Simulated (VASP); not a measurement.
# ZrTi (P-6m2) in VASP: single point with PBEsol

Aim: the single point of ZrTi with PBEsol.

Everything below comes from runs of VASP 6.6.1. Logs are shortened: lines on timing, memory, paths and dates and some standing lists are left out, and cuts for length are marked.

## 1. The cell of the first run

The structure is hexagonal, space group P-6m2 (No. 187). The conventional cell has a = 3.109 Å, b = 3.109 Å, c = 4.920 Å, α = 90.00°, β = 90.00°, γ = 120.00°. Within 4.0 Å of Zr (site symmetry -6m2) lie 6 Ti at 3.05 Å and 6 Zr at 3.11 Å. Within 4.0 Å of Ti (site symmetry -6m2) lie 6 Zr at 3.05 Å and 6 Ti at 3.11 Å.

## 2. Single point, PBEsol

File INCAR:

```
  ALGO = Normal
  EDIFF = 1E-6
  ENCUT = 500
  GGA = PS
  GGA_COMPAT = F
  ISIF = 2
  ISMEAR = 1
  LASPH = T
  LCHARG = F
  LREAL = F
  LWAVE = F
  NBANDS = 19
  NELM = 120
  PREC = Accurate
  SIGMA = 0.05
```

File KPOINTS:

```
k-points
0
Gamma
  9 9 5
```

File POSCAR:

```
ZrTi
1.0
    3.1089900000      0.0000000000      0.0000000000
   -1.5545000000      2.6924700000      0.0000000000
    0.0000000000      0.0000000000      4.9204700000
Zr Ti
1 1
Direct
    0.0000000000      0.0000000000      0.0000000000
    0.3333333333      0.6666666667      0.5000000000
```

Potentials or basis: VASP PAW PBE potentials, release 64 (Zr_sv, Ti_sv).

Started as:

```bash
$ cat potpaw_PBE.64/Zr_sv/POTCAR potpaw_PBE.64/Ti_sv/POTCAR > POTCAR
$ mpirun -np 1 vasp_std > vasp.out
```

OUTCAR:

```text
EDIFF = 1E-6
   ENCUT = 500
   GGA = PS
   ISIF = 2
   ISMEAR = 1
   LASPH = T
   LREAL = F
   NELM = 120
   PREC = Accurate

 ion  position               nearest neighbor table
   1  0.000  0.000  0.000-   2 3.05   2 3.05   2 3.05   2 3.05   2 3.05   2 3.05
   2  0.333  0.667  0.500-   1 3.05   1 3.05   1 3.05   1 3.05   1 3.05   1 3.05

  LATTYP: Found a hexagonal cell.
 ALAT       =     3.1089900000
 C/A-ratio  =     1.5826586769

  Lattice vectors:

 A1 = (   3.1089900000,   0.0000000000,   0.0000000000)
 A2 = (  -1.5545000000,   2.6924700000,   0.0000000000)
 A3 = (   0.0000000000,   0.0000000000,   4.9204700000)

Analysis of symmetry for initial positions (statically):
=====================================================================
 Subroutine PRICEL returns:
 Original cell was already a primitive cell.

 Routine SETGRP: Setting up the symmetry group for a
 hexagonal supercell.

 Subroutine GETGRP returns: Found 12 space group operations
 (whereof 12 operations were pure point group operations)
 out of a pool of 24 trial point group operations.

The static configuration has the point symmetry D_3h.

Analysis of symmetry for dynamics (positions and initial velocities):
=====================================================================
 Subroutine PRICEL returns:
 Original cell was already a primitive cell.

 Routine SETGRP: Setting up the symmetry group for a
 hexagonal supercell.

 Subroutine GETGRP returns: Found 12 space group operations
 (whereof 12 operations were pure point group operations)
 out of a pool of 24 trial point group operations.

The dynamic configuration has the point symmetry D_3h.

 Subroutine INISYM returns: Found 12 space group operations
 (whereof 12 operations are pure point group operations),
 and found     1 'primitive' translations

----------------------------------------------------------------------------------------

                                     Primitive cell

  volume of cell :      41.1886

  direct lattice vectors                    reciprocal lattice vectors
[... 78 lines left out ...]
   PREC   = accura    normal or accurate (medium, high low for compatibility)
   ISTART =      0    job   : 0-new  1-cont  2-samecut
   ICHARG =      2    charge: 1-file 2-atom 10-const
   ISPIN  =      1    spin polarized calculation?
   LNONCOLLINEAR =      F non collinear calculations
   LSORBIT =      F    spin-orbit coupling
   LASPH  =      T    aspherical Exc in radial PAW
   ENCUT  =  500.0 eV  36.75 Ry    6.06 a.u.   5.67  5.67  8.97*2*pi/ulx,y,z
   NELM   =    120;   NELMIN=  2; NELMDL= -5     # of ELM steps
   EDIFF  = 0.1E-05   stopping-criterion for ELM
   LREAL  =      F    real-space projection
   EDIFFG = 0.1E-04   stopping-criterion for IOM
   NSW    =      0    number of steps for IOM
   IBRION =     -1    ionic relax: 0-MD 1-quasi-New 2-CG
   NFREE  =      0    steps in history (QN), initial steepest desc. (CG)
   ISIF   =      2    stress and relaxation
   ISYM   =      2    0-nonsym 1-usesym 2-fastsym
   POTIM  = 0.5000    time-step for ionic-motion
   TEBEG  =    0.0;   TEEND  =   0.0 temperature during run
   PSTRESS=    0.0 pullay stress
   NELECT =      24.0000    total number of electrons
   NUPDOWN=      -1.0000    fix difference up-down
   EMIN   =  10.00;   EMAX   =-10.00  energy-range for DOS
   EFERMI =   0.00;   METHOD = LEGACY
   ISMEAR =     1;   SIGMA  =   0.05  broadening in eV -4-tet -1-fermi 0-gaus
   EFERMI_NEDOS =   21; number of points for ismear=-14 and -15
   IALGO  =     38    algorithm
   IMIX   =      4    mixing-type and parameters
     AMIX     =   0.40;   BMIX     =  1.00
     AMIX_MAG =   1.60;   BMIX_MAG =  1.00
  volume/ion in A,a.u.               =      20.59       138.98
  Fermi-wavevector in a.u.,A,eV,Ry     =   1.367371  2.583956 25.438854  1.869703
  Thomas-Fermi vector in A             =   2.493429
   LORBIT       =      0    0 simple, 1 ext, 2 COOP (PROOUT), +10 PAW based schemes
   GGA     = PS    functional components
   LHFCALC =     F    Hartree Fock is set to
   AEXX    =    0.0000 exact exchange contribution
   IVDW    =     0    specifies the selected vdW correction
   LEPSILON=     F    determine dielectric tensor
   LRPA    =     F    only Hartree local field effects (RPA)
 non-spin polarized calculation
 Methfessel and Paxton  Order N= 1 SIGMA  =   0.05
  energy-cutoff  :      500.00
  volume of cell :       41.19
 maximum number of plane-waves:      1085
 NGX is ok and might be reduce to    24
   NGX = 11   NGY = 11   NGZ = 17

 number of electron      24.0000006 magnetization

 Free energy of the ion-electron system (eV)
  ---------------------------------------------------
  ext. energy  EPLUGINS =         0.00000000
  ---------------------------------------------------
  free energy    TOTEN  =       -17.24662919 eV

  energy without entropy =      -17.24723245  energy(sigma->0) =      -17.24683028

 E-fermi :   8.4342     XC(G=0): -11.3217

 val. band max:        8.4254198311   @ k =   0.3333   0.3333   0.2000
 cond. band min:       8.4457945468   @ k =   0.3333   0.3333   0.0000
 fundamental gap:      0.0203747157
 Fermi energy:         8.4341973384

 k-point     1 :       0.0000    0.0000    0.0000
  band No.  band energies     occupation
      1     -48.3824      2.00000
      2     -40.0510      2.00000
      3     -24.7949      2.00000
      4     -24.5427      2.00000
      5     -24.5427      2.00000
      6     -18.1648      2.00000
[... 505 lines left out ...]
      6     -18.2867      2.00000
[... 11 lines left out ...]
     18      12.1979      0.00000
     19      14.8260      0.00000

 [... further k-points ...]

------------------------ aborting loop because EDIFF is reached ----------------------------------------

  FORCE on cell =-STRESS in cart. coord.  units (eV):
  Direction    XX          YY          ZZ          XY          YZ          ZX
  --------------------------------------------------------------------------------------
  -------------------------------------------------------------------------------------
  Total       -1.1334227     -1.1334274     -1.0865397      0.0000021      0.0000000      0.0000000
  in kB      -44.0885366    -44.0887226    -42.2648550      0.0000819      0.0000000      0.0000000
  external PRESSURE =     -43.4807048 kB  Pullay stress =       0.0000000 kB

 VOLUME and BASIS-vectors are now :
 -----------------------------------------------------------------------------
  energy-cutoff  :      500.00
  volume of cell :       41.19
      direct lattice vectors                 reciprocal lattice vectors
     3.108990000  0.000000000  0.000000000     0.321647866  0.185703688  0.000000000
    -1.554500000  2.692470000  0.000000000     0.000000000  0.371406181  0.000000000
     0.000000000  0.000000000  4.920470000     0.000000000  0.000000000  0.203232618

 POSITION                                       TOTAL-FORCE (eV/Angst)
 -----------------------------------------------------------------------------------
      0.00000      0.00000      0.00000         0.000000      0.000000      0.000000
     -0.00000      1.79498      2.46023        -0.000000     -0.000000      0.000000
 -----------------------------------------------------------------------------------
    total drift:                               -0.000007     -0.000008     -0.000000

  FREE ENERGIE OF THE ION-ELECTRON SYSTEM (eV)
  ---------------------------------------------------
  free  energy   TOTEN  =       -17.2466291909 eV

  energy  without entropy=      -17.2472324488  energy(sigma->0) =      -17.24683028
```

OSZICAR:

```text
N       E                     dE             d eps       ncg     rms          rms(c)
DAV:   1     0.260495290395E+03    0.26050E+03   -0.12708E+04  1368   0.139E+03
DAV:   2     0.407383567870E+01   -0.25642E+03   -0.25077E+03  1429   0.409E+02
DAV:   3    -0.184151718296E+02   -0.22489E+02   -0.21833E+02  2448   0.103E+02
DAV:   4    -0.193570898580E+02   -0.94192E+00   -0.94076E+00  1664   0.197E+01
DAV:   5    -0.194048658116E+02   -0.47776E-01   -0.47761E-01  2068   0.329E+00    0.159E+01
DAV:   6    -0.197431241795E+02   -0.33826E+00   -0.40793E+01  1695   0.312E+01    0.115E+01
DAV:   7    -0.175491435865E+02    0.21940E+01   -0.28814E+01  1773   0.208E+01    0.579E+00
DAV:   8    -0.172446058113E+02    0.30454E+00   -0.20881E+00  1693   0.856E+00    0.122E+00
DAV:   9    -0.172472858346E+02   -0.26800E-02   -0.16035E-01  1817   0.230E+00    0.612E-01
DAV:  10    -0.172470272676E+02    0.25857E-03   -0.16320E-02  1734   0.101E+00    0.201E-01
DAV:  11    -0.172467531703E+02    0.27410E-03   -0.85147E-03  1762   0.552E-01    0.988E-02
DAV:  12    -0.172466583694E+02    0.94801E-04   -0.59501E-04  1722   0.134E-01    0.638E-02
DAV:  13    -0.172466339000E+02    0.24469E-04   -0.10467E-04  1729   0.682E-02    0.234E-02
DAV:  14    -0.172466284102E+02    0.54898E-05   -0.17511E-05  1545   0.267E-02    0.837E-03
DAV:  15    -0.172466291909E+02   -0.78068E-06   -0.18825E-06  1122   0.965E-03
   1 F= -.17246629E+02 E0= -.17246830E+02  d E =0.603258E-03
```

Wall time 20 s (1 thread of Intel Xeon 8481C, shared host); peak memory 0.17 GiB.

Results:

| Quantity | Value |
| --- | --- |
| Free energy | -17.2466 eV |
| Pressure | -4.3 GPa |
| Band gap on the k mesh | zero (bands 12 and 13 overlap by 0.97 eV) |

Stress tensor (GPa, compression positive):
```
-4.41  0.00  0.00
 0.00 -4.41  0.00
 0.00  0.00 -4.23
```

Caveat: the cell stands under tension; the PAW data sets were made with another functional, which shifts forces and pressure a little.

The gap in the log of VASP goes by the Fermi energy; the results here count the filled bands.